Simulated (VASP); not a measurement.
# RuRh (Cm) in VASP: single point with PBEsol+D3(BJ)+U

Aim: the single point of RuRh with PBEsol+D3(BJ)+U.

Everything below comes from runs of VASP 6.6.1. Logs are shortened: lines on timing, memory, paths and dates and some standing lists are left out, and cuts for length are marked.

**1. The cell of the first run**

Symmetry: Cm, No. 8, monoclinic system. The conventional cell has a = 4.693 Å, b = 2.709 Å, c = 4.298 Å, α = 90.00°, β = 90.00°, γ = 90.00°. Ru (site symmetry m) has 6 Rh at 2.50 to 2.79 Å and 6 Ru at 2.71 Å within 3.3 Å. Within 3.3 Å of Rh (site symmetry m) lie 6 Ru at 2.50 to 2.79 Å and 6 Rh at 2.71 Å.

**2. Single point, PBEsol+D3(BJ)+U**

File INCAR:

```
ALGO = Normal
EDIFF = 1E-6
ENCUT = 500
GGA = PS
GGA_COMPAT = F
ISIF = 2
ISMEAR = -1
IVDW = 12
LASPH = T
LCHARG = F
LDAU = T
LDAUJ = 0 0
LDAUL = -1 2
LDAUPRINT = 1
LDAUTYPE = 2
LDAUU = 0 1
LMAXMIX = 4
LREAL = F
LWAVE = F
NBANDS = 22
NELM = 200
PREC = Accurate
SIGMA = 0.05
```

File KPOINTS:

```
k-points
0
Gamma
  13 13 7
```

File POSCAR:

```
RuRh
1.0
    2.7094150211      0.0000000000      0.0000000000
   -1.3547075106      2.3464222377      0.0000000000
    0.0000000000      0.0000000000      4.2983681000
Ru Rh
1 1
Direct
   -0.0100000000     -0.0200000000      0.4850000000
    0.6766666667      0.3533333333      0.0150000000
```

Potentials or basis: VASP PAW PBE potentials, release 64 (Ru_pv, Rh_pv).

Launch:

```
$ cat potpaw_PBE.64/Ru_pv/POTCAR potpaw_PBE.64/Rh_pv/POTCAR > POTCAR
$ mpirun -np 1 vasp_std > vasp.out
```

OUTCAR:

```text
EDIFF = 1E-6
   ENCUT = 500
   GGA = PS
   ISIF = 2
   ISMEAR = -1
   IVDW = 12
   LASPH = T
   LREAL = F
   NELM = 200
   PREC = Accurate
 IVDW          = 12

 ion  position               nearest neighbor table
   1  0.990  0.980  0.485-   2 2.50   2 2.59   2 2.59   2 2.71   2 2.79   2 2.79
   2  0.677  0.353  0.015-   1 2.50   1 2.59   1 2.59   1 2.71   1 2.79   1 2.79

  LATTYP: Found a hexagonal cell.
 ALAT       =     2.7094150211
 C/A-ratio  =     1.5864561415

  Lattice vectors:

 A1 = (   2.7094150211,   0.0000000000,   0.0000000000)
 A2 = (  -1.3547075106,   2.3464222377,   0.0000000000)
 A3 = (   0.0000000000,   0.0000000000,   4.2983681000)

Analysis of symmetry for initial positions (statically):
=====================================================================
 Subroutine PRICEL returns:
 Original cell was already a primitive cell.

 Routine SETGRP: Setting up the symmetry group for a
 hexagonal supercell.

 Subroutine GETGRP returns: Found  2 space group operations
 (whereof  2 operations were pure point group operations)
 out of a pool of 24 trial point group operations.

The static configuration has the point symmetry C_1h.

Analysis of symmetry for dynamics (positions and initial velocities):
=====================================================================
 Subroutine PRICEL returns:
 Original cell was already a primitive cell.

 Routine SETGRP: Setting up the symmetry group for a
 hexagonal supercell.

 Subroutine GETGRP returns: Found  2 space group operations
 (whereof  2 operations were pure point group operations)
 out of a pool of 24 trial point group operations.

The dynamic configuration has the point symmetry C_1h.

 Subroutine INISYM returns: Found  2 space group operations
 (whereof  2 operations are pure point group operations),
 and found     1 'primitive' translations

----------------------------------------------------------------------------------------

                                     Primitive cell

  volume of cell :      27.3266

  direct lattice vectors                    reciprocal lattice vectors
     2.709415021  0.000000000  0.000000000     0.369083360  0.213090377  0.000000000
    -1.354707511  2.346422238  0.000000000     0.000000000  0.426180755  0.000000000
     0.000000000  0.000000000  4.298368100     0.000000000  0.000000000  0.232646432

  length of vectors
     2.709415021  2.709415021  4.298368100     0.426180755  0.426180755  0.232646432

  position of ions in fractional coordinates (direct lattice)
     0.990000000  0.980000000  0.485000000
     0.676666667  0.353333333  0.015000000

  ion indices of the primitive-cell ions
   primitive index   ion index
                 1           1
                 2           2

----------------------------------------------------------------------------------------

 KPOINTS: k-points

Automatic generation of k-mesh.
 Grid dimensions read from file:
 generate k-points for:   13   13    7

 Generating k-lattice:

  Cartesian coordinates                     Fractional coordinates (reciprocal lattice)
     0.028391028  0.016391567  0.000000000     0.076923077 -0.000000000  0.000000000
     0.000000000  0.032783135  0.000000000     0.000000000  0.076923077  0.000000000
     0.000000000  0.000000000  0.033235205     0.000000000  0.000000000  0.142857143

  Length of vectors
     0.032783135  0.032783135  0.033235205

  Shift w.r.t. Gamma in fractional coordinates (k-lattice)
     0.000000000  0.000000000  0.000000000

 Subroutine IBZKPT returns following result:
 ===========================================

 Found    322 irreducible k-points:

 Following reciprocal coordinates:
            Coordinates               Weight
  0.000000  0.000000  0.000000      1.000000
  0.076923  0.000000  0.000000      4.000000
  0.000000  0.076923  0.000000      2.000000
  0.153846  0.000000  0.000000      4.000000
  0.000000  0.153846  0.000000      2.000000
  0.230769 -0.000000  0.000000      4.000000
[... 16 lines left out ...]
 -0.076923  0.384615  0.000000      4.000000
 -0.384615  0.307692  0.000000      4.000000
 [... further k-points ...]
   k-points           NKPTS =    322   k-points in BZ     NKDIM =    322   number of bands    NBANDS=     22
   number of dos      NEDOS =    301   number of ions     NIONS =      2
   total plane-waves  NPLWV =  12800
   dimension x,y,z NGX =    20 NGY =   20 NGZ =   32
   dimension x,y,z NGXF=    40 NGYF=   40 NGZF=   64
   ions per type =               1   1
   NGX,Y,Z   is equivalent  to a cutoff of  12.27, 12.27, 12.38 a.u.
   NGXF,Y,Z  is equivalent  to a cutoff of  24.54, 24.54, 24.75 a.u.
 SYSTEM =  unknown system
   PREC   = accura    normal or accurate (medium, high low for compatibility)
   ISTART =      0    job   : 0-new  1-cont  2-samecut
   ICHARG =      2    charge: 1-file 2-atom 10-const
   ISPIN  =      1    spin polarized calculation?
   LNONCOLLINEAR =      F non collinear calculations
   LSORBIT =      F    spin-orbit coupling
   LASPH  =      T    aspherical Exc in radial PAW
   ENCUT  =  500.0 eV  36.75 Ry    6.06 a.u.   4.94  4.94  7.84*2*pi/ulx,y,z
   NELM   =    200;   NELMIN=  2; NELMDL= -5     # of ELM steps
   EDIFF  = 0.1E-05   stopping-criterion for ELM
   LREAL  =      F    real-space projection
   EDIFFG = 0.1E-04   stopping-criterion for IOM
   NSW    =      0    number of steps for IOM
   IBRION =     -1    ionic relax: 0-MD 1-quasi-New 2-CG
   NFREE  =      0    steps in history (QN), initial steepest desc. (CG)
   ISIF   =      2    stress and relaxation
   ISYM   =      2    0-nonsym 1-usesym 2-fastsym
   POTIM  = 0.5000    time-step for ionic-motion
   TEBEG  =    0.0;   TEEND  =   0.0 temperature during run
   PSTRESS=    0.0 pullay stress
   NELECT =      29.0000    total number of electrons
   NUPDOWN=      -1.0000    fix difference up-down
   EMIN   =  10.00;   EMAX   =-10.00  energy-range for DOS
   EFERMI =   0.00;   METHOD = LEGACY
   ISMEAR =    -1;   SIGMA  =   0.05  broadening in eV -4-tet -1-fermi 0-gaus
   EFERMI_NEDOS =   21; number of points for ismear=-14 and -15
   IALGO  =     38    algorithm
   IMIX   =      4    mixing-type and parameters
     AMIX     =   0.40;   BMIX     =  1.00
     AMIX_MAG =   1.60;   BMIX_MAG =  1.00
  volume/ion in A,a.u.               =      13.66        92.20
  Fermi-wavevector in a.u.,A,eV,Ry     =   1.669856  3.155571 37.938752  2.788420
  Thomas-Fermi vector in A             =   2.755456
   LORBIT       =      0    0 simple, 1 ext, 2 COOP (PROOUT), +10 PAW based schemes
 LDA+U is selected, type is set to LDAUTYPE =  2
   angular momentum for each species LDAUL =    -1    2
   U (eV)           for each species LDAUU =   0.0  1.0
   J (eV)           for each species LDAUJ =   0.0  0.0
   GGA     = PS    functional components
   LHFCALC =     F    Hartree Fock is set to
   AEXX    =    0.0000 exact exchange contribution
   IVDW    =    12    specifies the selected vdW correction
   LEPSILON=     F    determine dielectric tensor
   LRPA    =     F    only Hartree local field effects (RPA)
 non-spin polarized calculation
  energy-cutoff  :      500.00
  volume of cell :       27.33
 maximum number of plane-waves:       711
   NGX =  9   NGY =  9   NGZ = 15

atom =   2  type =  2  l = 2

 onsite density matrix

spin component  1

  0.7198  0.0000  0.0000  0.0140  0.0000
  0.0000  0.7159 -0.0018 -0.0000  0.0151
  0.0000 -0.0018  0.6948  0.0000  0.0010
  0.0140 -0.0000  0.0000  0.7283 -0.0000
  0.0000  0.0151  0.0010 -0.0000  0.7291

spin component  2

  0.7198  0.0000  0.0000  0.0140  0.0000
  0.0000  0.7159 -0.0018 -0.0000  0.0151
  0.0000 -0.0018  0.6948  0.0000  0.0010
  0.0140 -0.0000  0.0000  0.7283 -0.0000
  0.0000  0.0151  0.0010 -0.0000  0.7291

 occupancies and eigenvectors

  o =  0.6945  v = -0.0000  0.1508  0.9841  0.0000 -0.0936  0.0000  0.0000  0.0000  0.0000  0.0000      0.0000  0.0000  0.0000  0.0000  0.0000  0.0000  0.0000  0.0000  0.0000  0.0000
  o =  0.6945  v =  0.0000  0.0000  0.0000  0.0000  0.0000 -0.0000  0.1508  0.9841  0.0000 -0.0936      0.0000  0.0000  0.0000  0.0000  0.0000  0.0000  0.0000  0.0000  0.0000  0.0000
  o =  0.7063  v =  0.0000 -0.8227  0.1774 -0.0000  0.5401  0.0000  0.0000  0.0000  0.0000  0.0000      0.0000  0.0000  0.0000  0.0000  0.0000  0.0000  0.0000  0.0000  0.0000  0.0000
  o =  0.7063  v =  0.0000  0.0000  0.0000  0.0000  0.0000  0.0000 -0.8227  0.1774 -0.0000  0.5401      0.0000  0.0000  0.0000  0.0000  0.0000  0.0000  0.0000  0.0000  0.0000  0.0000
  o =  0.7094  v =  0.0000  0.0000  0.0000  0.0000  0.0000 -0.8032 -0.0000 -0.0000  0.5957  0.0000      0.0000  0.0000  0.0000  0.0000  0.0000  0.0000  0.0000  0.0000  0.0000  0.0000
  o =  0.7094  v = -0.8032 -0.0000 -0.0000  0.5957  0.0000  0.0000  0.0000  0.0000  0.0000  0.0000      0.0000  0.0000  0.0000  0.0000  0.0000  0.0000  0.0000  0.0000  0.0000  0.0000
  o =  0.7387  v =  0.0000  0.0000  0.0000  0.0000  0.0000 -0.5957 -0.0000 -0.0000 -0.8032 -0.0000      0.0000  0.0000  0.0000  0.0000  0.0000  0.0000  0.0000  0.0000  0.0000  0.0000
  o =  0.7387  v = -0.5957 -0.0000 -0.0000 -0.8032 -0.0000  0.0000  0.0000  0.0000  0.0000  0.0000      0.0000  0.0000  0.0000  0.0000  0.0000  0.0000  0.0000  0.0000  0.0000  0.0000
  o =  0.7390  v = -0.0000  0.5481 -0.0045 -0.0000  0.8364  0.0000  0.0000  0.0000  0.0000  0.0000      0.0000  0.0000  0.0000  0.0000  0.0000  0.0000  0.0000  0.0000  0.0000  0.0000
  o =  0.7390  v =  0.0000  0.0000  0.0000  0.0000  0.0000 -0.0000  0.5481 -0.0045 -0.0000  0.8364      0.0000  0.0000  0.0000  0.0000  0.0000  0.0000  0.0000  0.0000  0.0000  0.0000

 number of electron      29.0000003 magnetization

 Free energy of the ion-electron system (eV)
  ---------------------------------------------------
  ext. energy  EPLUGINS =         0.00000000
  ---------------------------------------------------
  free energy    TOTEN  =       -17.12025358 eV

  energy without entropy =      -17.10043164  energy(sigma->0) =      -17.11034261

 E-fermi :  12.3128     XC(G=0): -14.2348

 val. band max:       12.3127272217   @ k =  -0.3846   0.3077   0.0000
 cond. band min:      12.3139013192   @ k =   0.0769  -0.3846   0.2857
 fundamental gap:      0.0011740974
 Fermi energy:        12.3127945498

 k-point     1 :       0.0000    0.0000    0.0000
  band No.  band energies     occupation
      1     -34.5881      2.00000
      2     -34.1265      2.00000
      3     -34.0871      2.00000
      4     -30.7619      2.00000
      5     -30.3529      2.00000
      6     -30.3241      2.00000
[... 574 lines left out ...]
      6     -30.5053      2.00000
[... 14 lines left out ...]
     21      22.9445      0.00000
     22      26.2326      0.00000

 [... further k-points ...]

------------------------ aborting loop because EDIFF is reached ----------------------------------------

 Edisp (eV)   -1.20126

 E8    (eV) :    -0.8134

  FORCE on cell =-STRESS in cart. coord.  units (eV):
  Direction    XX          YY          ZZ          XY          YZ          ZX
  --------------------------------------------------------------------------------------
  -------------------------------------------------------------------------------------
  Total      -2.30326    -1.88948    -1.27656     0.00000     0.37859    -0.00000
  in kB    -135.04200  -110.78176   -74.84580     0.00000    22.19674    -0.00000
  external pressure =     -106.89 kB  Pullay stress =        0.00 kB

 VOLUME and BASIS-vectors are now :
 -----------------------------------------------------------------------------
  energy-cutoff  :      500.00
  volume of cell :       27.33
      direct lattice vectors                 reciprocal lattice vectors
     2.709415021  0.000000000  0.000000000     0.369083360  0.213090377  0.000000000
    -1.354707511  2.346422238  0.000000000     0.000000000  0.426180755  0.000000000
     0.000000000  0.000000000  4.298368100     0.000000000  0.000000000  0.232646432

 POSITION                                       TOTAL-FORCE (eV/Angst)
 -----------------------------------------------------------------------------------
      1.35471      2.29949      2.08471        -0.000000      0.566433      1.444944
      1.35471      0.82907      0.06448         0.000000     -0.566433     -1.444944
 -----------------------------------------------------------------------------------
    total drift:                               -0.000000      0.000151     -0.000526

  FREE ENERGIE OF THE ION-ELECTRON SYSTEM (eV)
  ---------------------------------------------------
  free  energy   TOTEN  =       -18.3215149167 eV

  energy  without entropy=      -18.3016929787  energy(sigma->0) =      -18.31160395
```

Run time: 73 s. Hardware: 1 thread of Oxide Virtual Turin-like, shared host; peak memory 0.25 GiB.

Results:

```yaml
Free_energy: -18.3215 eV
Pressure: -10.7 GPa
Largest_force: 1.552 eV/Å
Band_gap_on_the_k_mesh: zero (an odd number of electrons rules out a gap without spin polarisation)
Dispersion_energy_per_atom: -0.601 eV
```

Forces on the atoms (eV/Å):
```
Ru   0.000  0.566  1.445
Rh   0.000 -0.566 -1.445
```

Stress tensor (GPa, compression positive):
```
-13.50   0.00   0.00
  0.00 -11.08   2.22
  0.00   2.22  -7.48
```

Eigenvalues of the final occupation matrices:
| site | spin | trace | eigenvalues |
| --- | --- | --- | --- |
| site 2 d | 1 | 3.59 | 0.69 0.71 0.71 0.74 0.74 |
| site 2 d | 2 | 3.59 | 0.69 0.71 0.71 0.74 0.74 |

Caveat: the stress differs along the axes, from -14 to -7 GPa; the PAW data sets were made with another functional, which shifts forces and pressure a little; U without spin polarisation on a metal has little footing; the U is typed as a test and isn't derived for this compound.
